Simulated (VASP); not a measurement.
# CaFe2P2 (I4/mmm) in VASP: single point with PBEsol

Aim: the single point of CaFe2P2 with PBEsol.

All numbers are computed with VASP 6.6.1; they aren't measurements. Logs are shortened: lines on timing, memory, paths and dates and some standing lists are left out, and cuts for length are marked.

## 1. The crystal as given

It takes space group I4/mmm (No. 139, tetragonal). Conventional cell: a = 3.855 Å, b = 3.855 Å, c = 9.985 Å, α = 90.00°, β = 90.00°, γ = 90.00°. Ca (site symmetry 4/mmm) has 8 P at 3.04 Å and 8 Fe at 3.15 Å as nearest neighbours. Fe (site symmetry -4m2) has 4 P at 2.24 Å as nearest neighbours. Around P (site symmetry 4mm) lie 4 Fe at 2.24 Å.

## 2. Single point, PBEsol

The input, INCAR:

```
PREC = Accurate ; ENCUT = 520
EDIFF = 1E-7 ; ISMEAR = 0
SIGMA = 0.03 ; LREAL = F
LASPH = T ; NELM = 100
ALGO = Fast ; ISIF = 2
LWAVE = F ; LCHARG = F
GGA = PS ; NBANDS = 26
```

The input, KPOINTS:

```
regular mesh
0
Gamma
  14 14 14
```

The input, POSCAR:

```
CaFe2P2
1.0
   -1.9275000000      1.9275000000      4.9925000000
    1.9275000000     -1.9275000000      4.9925000000
    1.9275000000      1.9275000000     -4.9925000000
Ca Fe P
1 2 2
Direct
    0.0000000000      0.0000000000      0.0000000000
    0.7500000000      0.2500000000      0.5000000000
    0.2500000000      0.7500000000      0.5000000000
    0.3643000000      0.3643000000      0.0000000000
    0.6357000000      0.6357000000      0.0000000000
```

Potentials or basis: VASP PAW PBE potentials, release 64 (Ca_sv, Fe, P).

The run is started by

```console
> cat potpaw_PBE.64/Ca_sv/POTCAR potpaw_PBE.64/Fe/POTCAR potpaw_PBE.64/P/POTCAR > POTCAR
> mpirun -np 1 vasp_std > vasp.out
```

OUTCAR:

```text
PREC = Accurate
   ENCUT = 520
   EDIFF = 1E-7
   ISMEAR = 0
   LREAL = F
   LASPH = T
   NELM = 100
   ISIF = 2
   GGA = PS

 ion  position               nearest neighbor table
   1  0.000  0.000  0.000-   5 3.04   4 3.04   5 3.04   4 3.04   5 3.04   4 3.04   4 3.04   5 3.04

   2  0.750  0.250  0.500-   4 2.24   5 2.24   4 2.24   5 2.24   3 2.73   3 2.73   3 2.73   3 2.73

   3  0.250  0.750  0.500-   4 2.24   5 2.24   4 2.24   5 2.24   2 2.73   2 2.73   2 2.73   2 2.73

   4  0.364  0.364  0.000-   2 2.24   3 2.24   3 2.24   2 2.24   5 2.71   1 3.04   1 3.04   1 3.04
                             1 3.04
   5  0.636  0.636  0.000-   3 2.24   2 2.24   2 2.24   3 2.24   4 2.71   1 3.04   1 3.04   1 3.04
                             1 3.04

  LATTYP: Found a body centered tetragonal cell.
 ALAT       =     3.8550000000
 C/A-ratio  =     2.5901426719

  Lattice vectors:

 A1 = (  -1.9275000000,   1.9275000000,   4.9925000000)
 A2 = (   1.9275000000,  -1.9275000000,   4.9925000000)
 A3 = (   1.9275000000,   1.9275000000,  -4.9925000000)

Analysis of symmetry for initial positions (statically):
=====================================================================
 Subroutine PRICEL returns:
 Original cell was already a primitive cell.

 Routine SETGRP: Setting up the symmetry group for a
 body centered tetragonal supercell.

 Subroutine GETGRP returns: Found 16 space group operations
 (whereof 16 operations were pure point group operations)
 out of a pool of 16 trial point group operations.

The static configuration has the point symmetry D_4h.

Analysis of symmetry for dynamics (positions and initial velocities):
=====================================================================
 Subroutine PRICEL returns:
 Original cell was already a primitive cell.

 Routine SETGRP: Setting up the symmetry group for a
 body centered tetragonal supercell.

 Subroutine GETGRP returns: Found 16 space group operations
 (whereof 16 operations were pure point group operations)
 out of a pool of 16 trial point group operations.

The dynamic configuration has the point symmetry D_4h.

 Subroutine INISYM returns: Found 16 space group operations
 (whereof 16 operations are pure point group operations),
 and found     1 'primitive' translations

----------------------------------------------------------------------------------------

                                     Primitive cell

  volume of cell :      74.1937

  direct lattice vectors                    reciprocal lattice vectors
    -1.927500000  1.927500000  4.992500000     0.000000000  0.259403372  0.100150225
     1.927500000 -1.927500000  4.992500000     0.259403372  0.000000000  0.100150225
     1.927500000  1.927500000 -4.992500000     0.259403372  0.259403372  0.000000000

  length of vectors
     5.688195562  5.688195562  5.688195562     0.278065059  0.278065059  0.366851767

  position of ions in fractional coordinates (direct lattice)
     0.000000000  0.000000000  0.000000000
     0.750000000  0.250000000  0.500000000
     0.250000000  0.750000000  0.500000000
     0.364300000  0.364300000  0.000000000
     0.635700000  0.635700000  0.000000000

  ion indices of the primitive-cell ions
   primitive index   ion index
                 1           1
                 2           2
                 3           3
                 4           4
                 5           5

----------------------------------------------------------------------------------------

 KPOINTS: regular mesh

Automatic generation of k-mesh.
 Grid dimensions read from file:
 generate k-points for:   14   14   14

 Generating k-lattice:

  Cartesian coordinates                     Fractional coordinates (reciprocal lattice)
     0.000000000  0.018528812  0.007153588     0.071428571  0.000000000  0.000000000
     0.018528812  0.000000000  0.007153588     0.000000000  0.071428571  0.000000000
     0.018528812  0.018528812  0.000000000     0.000000000  0.000000000  0.071428571

  Length of vectors
     0.019861790  0.019861790  0.026203698

  Shift w.r.t. Gamma in fractional coordinates (k-lattice)
     0.000000000  0.000000000  0.000000000

 Subroutine IBZKPT returns following result:
 ===========================================

 Found    244 irreducible k-points:

 Following reciprocal coordinates:
            Coordinates               Weight
  0.000000  0.000000  0.000000      1.000000
  0.071429 -0.000000  0.000000      8.000000
  0.142857 -0.000000  0.000000      8.000000
  0.214286 -0.000000  0.000000      8.000000
  0.285714 -0.000000  0.000000      8.000000
  0.357143 -0.000000  0.000000      8.000000
[... 16 lines left out ...]
  0.214286  0.142857  0.000000     16.000000
  0.285714  0.142857  0.000000     16.000000
 [... further k-points ...]
   k-points           NKPTS =    244   k-points in BZ     NKDIM =    244   number of bands    NBANDS=     26
   number of dos      NEDOS =    301   number of ions     NIONS =      5
   total plane-waves  NPLWV =  74088
   dimension x,y,z NGX =    42 NGY =   42 NGZ =   42
   dimension x,y,z NGXF=    84 NGYF=   84 NGZF=   84
   ions per type =               1   2   2
   NGX,Y,Z   is equivalent  to a cutoff of  12.28, 12.28, 12.28 a.u.
   NGXF,Y,Z  is equivalent  to a cutoff of  24.55, 24.55, 24.55 a.u.
 SYSTEM =  unknown system
   PREC   = accura    normal or accurate (medium, high low for compatibility)
   ISTART =      0    job   : 0-new  1-cont  2-samecut
   ICHARG =      2    charge: 1-file 2-atom 10-const
   ISPIN  =      1    spin polarized calculation?
   LNONCOLLINEAR =      F non collinear calculations
   LSORBIT =      F    spin-orbit coupling
   LASPH  =      T    aspherical Exc in radial PAW
   ENCUT  =  520.0 eV  38.22 Ry    6.18 a.u.  10.58 10.58 10.58*2*pi/ulx,y,z
   NELM   =    100;   NELMIN=  2; NELMDL= -5     # of ELM steps
   EDIFF  = 0.1E-06   stopping-criterion for ELM
   LREAL  =      F    real-space projection
   EDIFFG = 0.1E-05   stopping-criterion for IOM
   NSW    =      0    number of steps for IOM
   IBRION =     -1    ionic relax: 0-MD 1-quasi-New 2-CG
   NFREE  =      0    steps in history (QN), initial steepest desc. (CG)
   ISIF   =      2    stress and relaxation
   ISYM   =      2    0-nonsym 1-usesym 2-fastsym
   POTIM  = 0.5000    time-step for ionic-motion
   TEBEG  =    0.0;   TEEND  =   0.0 temperature during run
   PSTRESS=    0.0 pullay stress
   NELECT =      36.0000    total number of electrons
   NUPDOWN=      -1.0000    fix difference up-down
   EMIN   =  10.00;   EMAX   =-10.00  energy-range for DOS
   EFERMI =   0.00;   METHOD = LEGACY
   ISMEAR =     0;   SIGMA  =   0.03  broadening in eV -4-tet -1-fermi 0-gaus
   EFERMI_NEDOS =   21; number of points for ismear=-14 and -15
   IALGO  =     68    algorithm
   IMIX   =      4    mixing-type and parameters
     AMIX     =   0.40;   BMIX     =  1.00
     AMIX_MAG =   1.60;   BMIX_MAG =  1.00
  volume/ion in A,a.u.               =      14.84       100.14
  Fermi-wavevector in a.u.,A,eV,Ry     =   1.286432  2.431003 22.516369  1.654906
  Thomas-Fermi vector in A             =   2.418506
   LORBIT       =      0    0 simple, 1 ext, 2 COOP (PROOUT), +10 PAW based schemes
   GGA     = PS    functional components
   LHFCALC =     F    Hartree Fock is set to
   AEXX    =    0.0000 exact exchange contribution
   IVDW    =     0    specifies the selected vdW correction
   LEPSILON=     F    determine dielectric tensor
   LRPA    =     F    only Hartree local field effects (RPA)
 non-spin polarized calculation
 RMM-DIIS sequential band-by-band and
 Gauss-broadening in eV      SIGMA  =   0.03
  energy-cutoff  :      520.00
  volume of cell :       74.19
 maximum number of plane-waves:      2018
   NGX = 21   NGY = 21   NGZ = 21

 number of electron      35.9999997 magnetization

 Free energy of the ion-electron system (eV)
  ---------------------------------------------------
  ext. energy  EPLUGINS =         0.00000000
  ---------------------------------------------------
  free energy    TOTEN  =       -36.10409918 eV

  energy without entropy =      -36.10324919  energy(sigma->0) =      -36.10367419

 E-fermi :   6.7470     XC(G=0): -11.5122

 val. band max:        6.7405718665   @ k =  -0.2143  -0.2857   0.1429
 cond. band min:       6.7526598892   @ k =  -0.2857   0.2143  -0.0000
 fundamental gap:      0.0120880226
 Fermi energy:         6.7470309257

 k-point     1 :       0.0000    0.0000    0.0000
  band No.  band energies     occupation
      1     -33.4858      2.00000
      2     -14.6305      2.00000
      3     -14.6305      2.00000
      4     -14.6051      2.00000
      5      -6.1699      2.00000
      6      -3.2500      2.00000
[... 18 lines left out ...]
     25      11.7855      0.00000
     26      12.3806      0.00000

 k-point     2 :       0.0714   -0.0000    0.0000
  band No.  band energies     occupation
      1     -33.4854      2.00000
      2     -14.6376      2.00000
      3     -14.6298      2.00000
      4     -14.6044      2.00000
      5      -6.1236      2.00000
      6      -3.2704      2.00000
[... 18 lines left out ...]
     25      11.5221      0.00000
     26      12.1702      0.00000

 k-point     3 :       0.1429   -0.0000    0.0000
  band No.  band energies     occupation
      1     -33.4843      2.00000
      2     -14.6575      2.00000
      3     -14.6277      2.00000
      4     -14.6025      2.00000
      5      -5.9889      2.00000
      6      -3.3294      2.00000
[... 572 lines left out ...]
 k-point    23 :       0.2143    0.1429    0.0000
  band No.  band energies     occupation
      1     -33.4815      2.00000
      2     -14.6821      2.00000
      3     -14.6492      2.00000
      4     -14.5983      2.00000
      5      -5.5584      2.00000
      6      -3.5745      2.00000
[... 18 lines left out ...]
     25      11.3230      0.00000
     26      11.6247      0.00000

 k-point    24 :       0.2857    0.1429    0.0000
  band No.  band energies     occupation
      1     -33.4798      2.00000
      2     -14.7118      2.00000
      3     -14.6453      2.00000
      4     -14.5949      2.00000
      5      -5.2995      2.00000
      6      -3.6740      2.00000
[... 18 lines left out ...]
     25      11.4083      0.00000
     26      11.6879      0.00000

 [... further k-points ...]

------------------------ aborting loop because EDIFF is reached ----------------------------------------

  FORCE on cell =-STRESS in cart. coord.  units (eV):
  Direction    XX          YY          ZZ          XY          YZ          ZX
  --------------------------------------------------------------------------------------
  -------------------------------------------------------------------------------------
  Total       -4.4269410     -4.4269410     -4.4901400      0.0000000      0.0000000      0.0000000
  in kB      -95.5977072    -95.5977072    -96.9624611      0.0000000      0.0000000      0.0000000
  external PRESSURE =     -96.0526252 kB  Pullay stress =       0.0000000 kB

 VOLUME and BASIS-vectors are now :
 -----------------------------------------------------------------------------
  energy-cutoff  :      520.00
  volume of cell :       74.19
      direct lattice vectors                 reciprocal lattice vectors
    -1.927500000  1.927500000  4.992500000     0.000000000  0.259403372  0.100150225
     1.927500000 -1.927500000  4.992500000     0.259403372  0.000000000  0.100150225
     1.927500000  1.927500000 -4.992500000     0.259403372  0.259403372  0.000000000

 POSITION                                       TOTAL-FORCE (eV/Angst)
 -----------------------------------------------------------------------------------
      0.00000      0.00000      0.00000        -0.000000     -0.000000     -0.000000
      0.00000      1.92750      2.49625        -0.000000     -0.000000     -0.000000
      1.92750      0.00000      2.49625        -0.000000     -0.000000     -0.000000
      0.00000      0.00000      3.63754         0.000000      0.000000     -1.044309
      0.00000      0.00000      6.34746        -0.000000     -0.000000      1.044309
 -----------------------------------------------------------------------------------
    total drift:                               -0.000000     -0.000000      0.000000

  FREE ENERGIE OF THE ION-ELECTRON SYSTEM (eV)
  ---------------------------------------------------
  free  energy   TOTEN  =       -36.1040991768 eV

  energy  without entropy=      -36.1032491939  energy(sigma->0) =      -36.10367419
```

Run time: 15 min. Hardware: 1 thread of Intel Xeon 6975P-C (Granite Rapids), shared host; peak memory 0.61 GiB.

What came out:

| Property | Result |
| --- | --- |
| Free energy | -36.1041 eV |
| Pressure | -9.6 GPa |
| Largest force | 1.044 eV/Å |
| Band gap on the k mesh | none (metal or under the smearing width) |

Forces in eV/Å, atoms in the order of the input:
```
Ca   0.000  0.000  0.000
Fe   0.000  0.000  0.000
Fe   0.000  0.000  0.000
P    0.000  0.000 -1.044
P    0.000  0.000  1.044
```

Caveat: the PAW data sets were made with another functional, which shifts forces and pressure a little.
